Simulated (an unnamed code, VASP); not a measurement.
# ZnS: VASP beside the unnamed code, part 2 of 3

One calculation is typed for both programs; each brings its own data sets. How far apart do they land? The cell is taken from a series of runs on this material, whose earlier steps may have relaxed, scaled, displaced or heated it; both programs get it as it stands.

VASP 6.6.1 and the unnamed code.

So far: The starting structure; the unnamed code: dielectric response, PBEsol.

### Step 3. VASP: dielectric response, PBEsol

Level of this step: PBEsol; plane waves and PAW (Zn, S) (VASP).

The same cell, functional and mesh now go to VASP, with its own data sets.

Lines of VASP's logs that name or quote its potential files are left out.

Input file INCAR:

```
SYSTEM = ZnS
PREC = Accurate
ENCUT = 400
EDIFF = 1E-08
NELM = 120
ISMEAR = 0
SIGMA = 0.01
LREAL = .FALSE.
ALGO = Normal
GGA = PS
NBANDS = 15
LORBIT = 11
LWAVE = .FALSE.
LCHARG = .FALSE.
ISIF = 2
LEPSILON = .TRUE.
LASPH = .TRUE.
GGA_COMPAT = .FALSE.
EFERMI = MIDGAP
KPAR = 2
```

Input file POSCAR:

```
ZnS
1.0
    0.0000000000      2.6778395517      2.6778395517
    2.6778395517      0.0000000000      2.6778395517
    2.6778395517      2.6778395517      0.0000000000
Zn S
1 1
Direct
    0.2500000000      0.2500000000      0.2500000000
    0.0000000000      0.0000000000      0.0000000000
```

Input file KPOINTS:

```
Automatic mesh
0
Gamma
7 7 7
0 0 0
```

The projector-augmented-wave data sets are Zn and S (PBE family, release 64).

Launch:

```console
mpirun -np 2 vasp_std
```

Numbers of over 12 decimals in the logs are rounded to 6 here.

The program printed:

```text
[banner, memory and clock lines left out]
running    2 mpi-ranks, on    1 nodes
 distrk:  each k-point on    1 cores,    2 groups
 distr:  one band on    1 cores,    1 groups

 POSCAR found type information on POSCAR ZnS
 POSCAR found :  2 types and       2 ions
|                                                                             |
|               ----> ADVICE to this user running VASP <----                  |
|                                                                             |
|     You enforced a specific xc type in the INCAR file but a different       |
|     [... a line on the potential file left out ...]
|     I HOPE YOU KNOW WHAT YOU ARE DOING!                                     |
|                                                                             |

 LDA part: xc-table for (Slater+PW92), standard interpolation
 POSCAR, INCAR and KPOINTS ok, starting setup
 FFT: planning ... GRIDC
 FFT: planning ... GRID_SOFT
 FFT: planning ... GRID
 WAVECAR not read
 entering main loop
       N       E                     dE             d eps       ncg     rms          rms(c)
DAV:   1     0.735920953537E+02    0.73592E+02   -0.72758E+03   600   0.118E+03
DAV:   2    -0.325114376010E+01   -0.76843E+02   -0.71916E+02   677   0.236E+02
DAV:   3    -0.794893380049E+01   -0.46978E+01   -0.46764E+01   726   0.587E+01
DAV:   4    -0.799391099011E+01   -0.44977E-01   -0.44965E-01   747   0.603E+00
DAV:   5    -0.799443927210E+01   -0.52828E-03   -0.52828E-03   740   0.619E-01    0.700E+00
DAV:   6    -0.760956027020E+01    0.38488E+00   -0.84706E-01   850   0.349E+01    0.547E+00
DAV:   7    -0.758949150678E+01    0.20069E-01   -0.25350E-01   698   0.527E+00    0.265E+00
DAV:   8    -0.758619284887E+01    0.32987E-02   -0.54721E-03   811   0.101E+00    0.632E-01
DAV:   9    -0.758600150117E+01    0.19135E-03   -0.10284E-03   733   0.280E-01    0.902E-02
DAV:  10    -0.758608333307E+01   -0.81832E-04   -0.15485E-04   699   0.949E-02    0.242E-02
DAV:  11    -0.758607683876E+01    0.64943E-05   -0.25919E-05   740   0.414E-02    0.501E-03
DAV:  12    -0.758607708496E+01   -0.24620E-06   -0.29375E-06   691   0.152E-02    0.344E-03
DAV:  13    -0.758607708686E+01   -0.19024E-08   -0.20135E-07   656   0.329E-03    0.113E-03
DAV:  14    -0.758607707179E+01    0.15070E-07   -0.27398E-08   784   0.360E-03    0.857E-04
DAV:  15    -0.758607706578E+01    0.60134E-08   -0.11652E-08   508   0.129E-03
   1 F= -.75860771E+01 E0= -.75860771E+01  d E =0.000000E+00
 Linear response reoptimize wavefunctions to high precision
DAV:   1    -0.758607706868E+01   -0.28963E-08   -0.21540E-09   440   0.105E-03
DAV:   2    -0.758607706873E+01   -0.58208E-10   -0.28366E-10   342   0.127E-04
 Linear response G [H, r] |phi>, progress :
  Direction:   1
       N       E                     dE             d eps       ncg     rms
RMM:   1    -0.524201401897E+02   -0.52420E+02    0.10286E+02  1029   0.703E+01
RMM:   2    -0.511105406631E+02    0.13096E+01   -0.95693E+00  1029   0.254E+01
RMM:   3    -0.513205644676E+02   -0.21002E+00   -0.59818E-01  1119   0.589E+00
RMM:   4    -0.513274626867E+02   -0.68982E-02   -0.33084E-03  1143   0.117E+00
RMM:   5    -0.513297578738E+02   -0.22952E-02   -0.41533E-03  1159   0.275E-01
RMM:   6    -0.513294873178E+02    0.27056E-03    0.76830E-04  1163   0.730E-02
RMM:   7    -0.513295942481E+02   -0.10693E-03   -0.16569E-04  1178   0.216E-02
RMM:   8    -0.513295727928E+02    0.21455E-04    0.72287E-05  1177   0.780E-03
RMM:   9    -0.513295807351E+02   -0.79423E-05   -0.49852E-06  1091   0.344E-03
RMM:  10    -0.513295782956E+02    0.24394E-05    0.21686E-05   904   0.216E-03
RMM:  11    -0.513295795015E+02   -0.12058E-05    0.79267E-06   813   0.170E-03
RMM:  12    -0.513295790730E+02    0.42853E-06    0.12595E-05   712   0.158E-03
RMM:  13    -0.513295795917E+02   -0.51874E-06    0.91345E-06   648   0.150E-03
RMM:  14    -0.513295791728E+02    0.41894E-06    0.37683E-05   623   0.148E-03
RMM:  15    -0.513295792500E+02   -0.77265E-07    0.39587E-05   597   0.146E-03
 Linear response G [H, r] |phi>, progress :
  Direction:   2
       N       E                     dE             d eps       ncg     rms
RMM:   1    -0.532078733680E+02   -0.53208E+02    0.76532E+01  1030   0.688E+01
RMM:   2    -0.522400719376E+02    0.96780E+00   -0.84315E+00  1018   0.244E+01
RMM:   3    -0.524061032751E+02   -0.16603E+00   -0.50047E-01  1111   0.550E+00
RMM:   4    -0.524131319546E+02   -0.70287E-02    0.31346E-04  1143   0.110E+00
RMM:   5    -0.524154621362E+02   -0.23302E-02   -0.41277E-03  1163   0.270E-01
RMM:   6    -0.524151944548E+02    0.26768E-03    0.76348E-04  1154   0.734E-02
RMM:   7    -0.524153021978E+02   -0.10774E-03   -0.18012E-04  1179   0.223E-02
RMM:   8    -0.524152817768E+02    0.20421E-04    0.47585E-05  1175   0.812E-03
RMM:   9    -0.524152885425E+02   -0.67657E-05   -0.18758E-05  1082   0.365E-03
RMM:  10    -0.524152871298E+02    0.14127E-05   -0.92470E-06   908   0.235E-03
RMM:  11    -0.524152868833E+02    0.24646E-06    0.63937E-07   833   0.186E-03
RMM:  12    -0.524152870739E+02   -0.19058E-06   -0.33800E-07   722   0.174E-03
RMM:  13    -0.524152865978E+02    0.47610E-06    0.24772E-06   666   0.165E-03
RMM:  14    -0.524152869946E+02   -0.39674E-06   -0.17784E-04   641   0.164E-03
RMM:  15    -0.524152867779E+02    0.21663E-06   -0.44986E-05   599   0.161E-03
[...]
change of polarisation eV/A/(eV/A) component  1 :     1.417     0.630     0.164
 dielectric tensor                  component  1 :     7.678     2.966     0.773
 Linear response to external field (no local field effect), progress :
  Direction:   2
       N       E                     dE             d eps       ncg     rms          rms(c)
RMM:   1    -0.688647936965E+00   -0.68865E+00   -0.27597E+00   815   0.390E+00
RMM:   2    -0.727887660931E+00   -0.39240E-01   -0.15280E-02  1071   0.868E-01
RMM:   3    -0.728289480771E+00   -0.40182E-03   -0.60736E-04  1095   0.154E-01
RMM:   4    -0.728302227245E+00   -0.12746E-04   -0.63235E-05  1089   0.312E-02
RMM:   5    -0.728302200591E+00    0.26654E-07   -0.99898E-06  1103   0.846E-03
RMM:   6    -0.728302370321E+00   -0.16973E-06   -0.28445E-06  1092   0.270E-03
RMM:   7    -0.728302313207E+00    0.57114E-07   -0.74911E-07   967   0.999E-04
RMM:   8    -0.728302290896E+00    0.22311E-07   -0.19888E-07   731   0.418E-04
RMM:   9    -0.728302279394E+00    0.11501E-07   -0.12504E-08   699   0.211E-04
RMM:  10    -0.728302280326E+00   -0.93205E-09   -0.19252E-08   634   0.134E-04
 change of polarisation eV/A/(eV/A) component  2 :     0.629     1.457    -0.205
 dielectric tensor                  component  2 :     2.966     7.863    -0.966
 Linear response to external field (no local field effect), progress :
  Direction:   3
       N       E                     dE             d eps       ncg     rms          rms(c)
RMM:   1    -0.357346202086E+00   -0.35735E+00   -0.12823E+00   816   0.345E+00
RMM:   2    -0.384722343022E+00   -0.27376E-01   -0.13279E-02  1091   0.732E-01
RMM:   3    -0.385005842886E+00   -0.28350E-03   -0.35373E-04  1069   0.122E-01
RMM:   4    -0.385017890033E+00   -0.12047E-04   -0.45812E-05  1074   0.209E-02
RMM:   5    -0.385018619447E+00   -0.72941E-06   -0.63819E-06  1099   0.501E-03
RMM:   6    -0.385018852029E+00   -0.23258E-06   -0.14618E-06  1080   0.141E-03
RMM:   7    -0.385018895932E+00   -0.43903E-07   -0.34323E-07   925   0.510E-04
RMM:   8    -0.385018901209E+00   -0.52775E-08   -0.67092E-08   719   0.214E-04
 change of polarisation eV/A/(eV/A) component  3 :     0.164    -0.205     0.770
 dielectric tensor                  component  3 :     0.775    -0.967     4.628
 Linear response to external field, progress :
  Direction:   1
       N       E                     dE             d eps       ncg     rms          rms(c)
RMM:   1    -0.574067007376E+00   -0.57407E+00   -0.22619E+00  2555   0.376E+00
RMM:   2    -0.606947180444E+00   -0.32880E-01   -0.14864E-02  3464   0.826E-01    0.144E+00
RMM:   3    -0.574844110313E+00    0.32103E-01   -0.26738E-02  3358   0.864E-01    0.769E-01
RMM:   4    -0.586385081378E+00   -0.11541E-01   -0.18033E-02  3407   0.725E-01    0.206E-01
RMM:   5    -0.597896783399E+00   -0.11512E-01   -0.91320E-04  3378   0.199E-01    0.445E-02
RMM:   6    -0.598370274458E+00   -0.47349E-03   -0.15521E-04  3465   0.678E-02    0.231E-02
RMM:   7    -0.599099797026E+00   -0.72952E-03   -0.12903E-05  3420   0.249E-02    0.269E-03
RMM:   8    -0.599118028522E+00   -0.18231E-04    0.42850E-07  3573   0.503E-03    0.138E-03
RMM:   9    -0.599111904852E+00    0.61237E-05    0.27646E-06  3592   0.181E-03    0.427E-04
RMM:  10    -0.599117553471E+00   -0.56486E-05    0.12291E-06  3527   0.451E-04    0.202E-04
RMM:  11    -0.599116116984E+00    0.14365E-05    0.30318E-06  3252   0.252E-04    0.191E-05
RMM:  12    -0.599116081511E+00    0.35473E-07    0.20129E-06  2462   0.111E-04    0.555E-06
 change of polarisation eV/A/(eV/A) component  1 :     1.122     0.295     0.139
 dielectric tensor                  component  1 :     6.288     1.388     0.656
 Linear response to external field, progress :
  Direction:   2
       N       E                     dE             d eps       ncg     rms          rms(c)
RMM:   1    -0.574133600425E+00   -0.57413E+00   -0.22625E+00  2555   0.376E+00
RMM:   2    -0.606952694875E+00   -0.32819E-01   -0.14918E-02  3462   0.826E-01    0.144E+00
RMM:   3    -0.574843970184E+00    0.32109E-01   -0.26761E-02  3364   0.864E-01    0.769E-01
RMM:   4    -0.586385185827E+00   -0.11541E-01   -0.18052E-02  3408   0.725E-01    0.206E-01
RMM:   5    -0.597887491681E+00   -0.11502E-01   -0.88121E-04  3377   0.199E-01    0.443E-02
RMM:   6    -0.598372745188E+00   -0.48525E-03   -0.15086E-04  3466   0.677E-02    0.230E-02
RMM:   7    -0.599098300152E+00   -0.72555E-03   -0.96198E-06  3421   0.249E-02    0.268E-03
RMM:   8    -0.599116785705E+00   -0.18486E-04    0.94652E-07  3569   0.499E-03    0.138E-03
RMM:   9    -0.599110742693E+00    0.60430E-05    0.29860E-06  3590   0.180E-03    0.426E-04
RMM:  10    -0.599116459016E+00   -0.57163E-05    0.13636E-06  3512   0.448E-04    0.200E-04
RMM:  11    -0.599114959729E+00    0.14993E-05    0.31855E-06  3254   0.252E-04    0.185E-05
RMM:  12    -0.599114957238E+00    0.24913E-08    0.21306E-06  2466   0.110E-04    0.546E-06
 change of polarisation eV/A/(eV/A) component  2 :     0.292     1.122     0.104
 dielectric tensor                  component  2 :     1.376     6.288     0.492
 Linear response to external field, progress :
  Direction:   3
       N       E                     dE             d eps       ncg     rms          rms(c)
RMM:   1    -0.574066349899E+00   -0.57407E+00   -0.22618E+00  2553   0.376E+00
RMM:   2    -0.606915210298E+00   -0.32849E-01   -0.14824E-02  3463   0.826E-01    0.144E+00
RMM:   3    -0.574843190844E+00    0.32072E-01   -0.26773E-02  3357   0.864E-01    0.769E-01
RMM:   4    -0.586385247281E+00   -0.11542E-01   -0.18047E-02  3407   0.725E-01    0.206E-01
RMM:   5    -0.597896141398E+00   -0.11511E-01   -0.89141E-04  3374   0.199E-01    0.446E-02
RMM:   6    -0.598367740376E+00   -0.47160E-03   -0.15322E-04  3464   0.679E-02    0.231E-02
RMM:   7    -0.599098869771E+00   -0.73113E-03   -0.10754E-05  3418   0.250E-02    0.269E-03
RMM:   8    -0.599117700362E+00   -0.18831E-04    0.98890E-07  3567   0.504E-03    0.139E-03
RMM:   9    -0.599111464034E+00    0.62363E-05    0.28508E-06  3586   0.181E-03    0.429E-04
RMM:  10    -0.599117125177E+00   -0.56611E-05    0.13271E-06  3521   0.450E-04    0.203E-04
RMM:  11    -0.599115746884E+00    0.13783E-05    0.30348E-06  3250   0.250E-04    0.192E-05
RMM:  12    -0.599115685918E+00    0.60965E-07    0.21107E-06  2468   0.111E-04    0.565E-06
 change of polarisation eV/A/(eV/A) component  3 :     0.222     0.212     1.122
 dielectric tensor                  component  3 :     1.046     0.998     6.288
 Born effective charges drift removed
```

Hardware: 2 MPI ranks of AMD EPYC 7B13 (Zen 3), shared host.

OUTCAR, selected parts (step 3):

```text
ion  position               nearest neighbor table
   1  0.250  0.250  0.250-   2 2.32   2 2.32   2 2.32   2 2.32
   2  0.000  0.000  0.000-   1 2.32   1 2.32   1 2.32   1 2.32

  LATTYP: Found a face centered cubic cell.
 ALAT       =     5.3556791034

 Subroutine GETGRP returns: Found 24 space group operations
 (whereof 24 operations were pure point group operations)

The static configuration has the point symmetry T_d .

 Found     20 irreducible k-points:

   k-points           NKPTS =     20   k-points in BZ     NKDIM =     20   number of bands    NBANDS=     15

   dimension x,y,z NGX =    28 NGY =   28 NGZ =   28
   dimension x,y,z NGXF=    56 NGYF=   56 NGZF=   56

   ENCUT  =  400.0 eV  29.40 Ry    5.42 a.u.   6.18  6.18  6.18*2*pi/ulx,y,z

   NELECT =      18.0000    total number of electrons

 k-points in reciprocal lattice and weights: Automatic mesh
   0.00000000  0.00000000  0.00000000       0.003
   0.14285714  0.00000000  0.00000000       0.023
   0.28571429  0.00000000  0.00000000       0.023
   0.42857143  0.00000000  0.00000000       0.023
   0.14285714  0.14285714  0.00000000       0.017
   0.28571429  0.14285714  0.00000000       0.070
   0.42857143  0.14285714  0.00000000       0.070
  -0.42857143  0.14285714  0.00000000       0.070
  -0.28571429  0.14285714  0.00000000       0.070
[...]
-0.42857143  0.42857143  0.14285714       0.070
  -0.28571429  0.42857143  0.14285714       0.070

 average (electrostatic) potential at core
       1 -35.8933       2 -88.4958

  Total       -0.0050266     -0.0050266     -0.0050266     -0.0000000      0.0000000      0.0000000
  in kB       -0.2097024     -0.2097024     -0.2097024     -0.0000000      0.0000000      0.0000000
  external PRESSURE =      -0.2097024 kB  Pullay stress =       0.0000000 kB

  energy-cutoff  :      400.00
  volume of cell :       38.40
      direct lattice vectors                 reciprocal lattice vectors
     0.000000000  2.677839552  2.677839552    -0.186717684  0.186717684  0.186717684
     2.677839552  0.000000000  2.677839552     0.186717684 -0.186717684  0.186717684
     2.677839552  2.677839552  0.000000000     0.186717684  0.186717684 -0.186717684

 POSITION                                       TOTAL-FORCE (eV/Angst)
 -----------------------------------------------------------------------------------
      1.33892      1.33892      1.33892         0.000000     -0.000000     -0.000000
      0.00000      0.00000      0.00000        -0.000000      0.000000      0.000000
 -----------------------------------------------------------------------------------
    total drift:                               -0.000001     -0.000001     -0.000001

 MACROSCOPIC STATIC DIELECTRIC TENSOR (including local field effects in DFT)
 ------------------------------------------------------
           6.288248     0.000000     0.000000
           0.000000     6.288248     0.000000
          -0.000000     0.000000     6.288248
 ------------------------------------------------------

 PIEZOELECTRIC TENSOR (including local field effects)  for field in x, y, z        (C/m^2)
          XX          YY          ZZ          XY          YZ          ZX
  --------------------------------------------------------------------------------
  x    -0.00000     0.00000     0.00000     0.00000     0.68110     0.00000
  y     0.00000     0.00000    -0.00000     0.00000     0.00000     0.68110
  z    -0.00000     0.00000     0.00000     0.68110     0.00000     0.00000

 BORN EFFECTIVE CHARGES (including local field effects) (in |e|, cummulative output)
 ---------------------------------------------------------------------------------
 ion    1
    1     1.98734     0.00000     0.00000
    2     0.00000     1.98734    -0.00000
    3     0.00000     0.00000     1.98734
 ion    2
    1    -1.98734    -0.00000    -0.00000
    2     0.00000    -1.98734     0.00000
    3    -0.00000    -0.00000    -1.98734
```

The dielectric response converges more slowly with the mesh than energies do, so tensor and charges may still move on a finer one.

### Step 4. Comparison

Known differences besides the potentials themselves: fixed occupations in the unnamed code, narrow Gaussian smearing in VASP; VASP's response is taken on the typed mesh, the unnamed code refines its own for the field response alone; the cutoff is 420 eV in the unnamed code and 400 eV in VASP; the unnamed code makes its cores anew for this functional, VASP keeps those of its PBE data sets. Total energies have different zeros and are not compared.

Compared:

```csv
quantity,unnamed code,VASP,difference
ε∞ xx,6.09,6.29,-3.08 %
ε∞ yy,6.09,6.29,-3.08 %
ε∞ zz,6.09,6.29,-3.08 %
```

(Continued in part 3 of 3.)

[Lines on the potential files, build, host, timing and source positions are cut from VASP's logs without a mark.]

[Logs are printed without paths, hosts, clocks, repeated set-up lines and the standing remarks that a program may print on its own settings, such as how far it seeks lower states.]

[Hosts, paths, dates, database ids (printed as entryN), source tags and the programs' standing remarks are cut or masked in the printed files.]

[VASP runs that did not converge can be left out without a line of their own.]
